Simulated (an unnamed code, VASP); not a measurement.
**PIr2 in VASP and in the unnamed code**

```
P Ir
1.0
     0.00000    2.76750    2.76750
     2.76750    0.00000    2.76750
     2.76750    2.76750    0.00000
P Ir
1 2
Direct
  0.00000 0.00000 0.00000
  0.25000 0.25000 0.25000
  0.75000 0.75000 0.75000
```

Alike in both runs: task single point; functional PBE; k mesh 11 × 11 × 11; occupations fermi-dirac, width 0.05 eV; no spin polarisation.

```csv
,VASP,unnamed code
version,VASP 6.6.1,unnamed code
potentials or method,"VASP PAW PBE potentials, release 64 (P, Ir), cutoff 520 eV","all-electron LAPW, scalar-relativistic"
```

VASP gave:

| Property | Result |
| --- | --- |
| pressure (GPa) | 8.9 |

Question: Which values does the unnamed code return?

Answer: Pressure (GPa): 8.3.

The unnamed code ran all-electron here, so the differences hold the error of VASP's frozen core and of both bases.

The runs have no spin-orbit coupling, so splittings on Ir are missing.

Time and hardware:

- unnamed code: 126 s of wall time on 1 thread (processor not recorded), started by `dft run input.yaml --threads 1 --pin off --max-ram 3072MiB --backend cpu --events-out ev --progress --plain --runs-dir out`.

Each time is that of a single run on a host shared with other jobs, which can slow it. A run may also have computed things that aren't shown. The unnamed code was a development build.
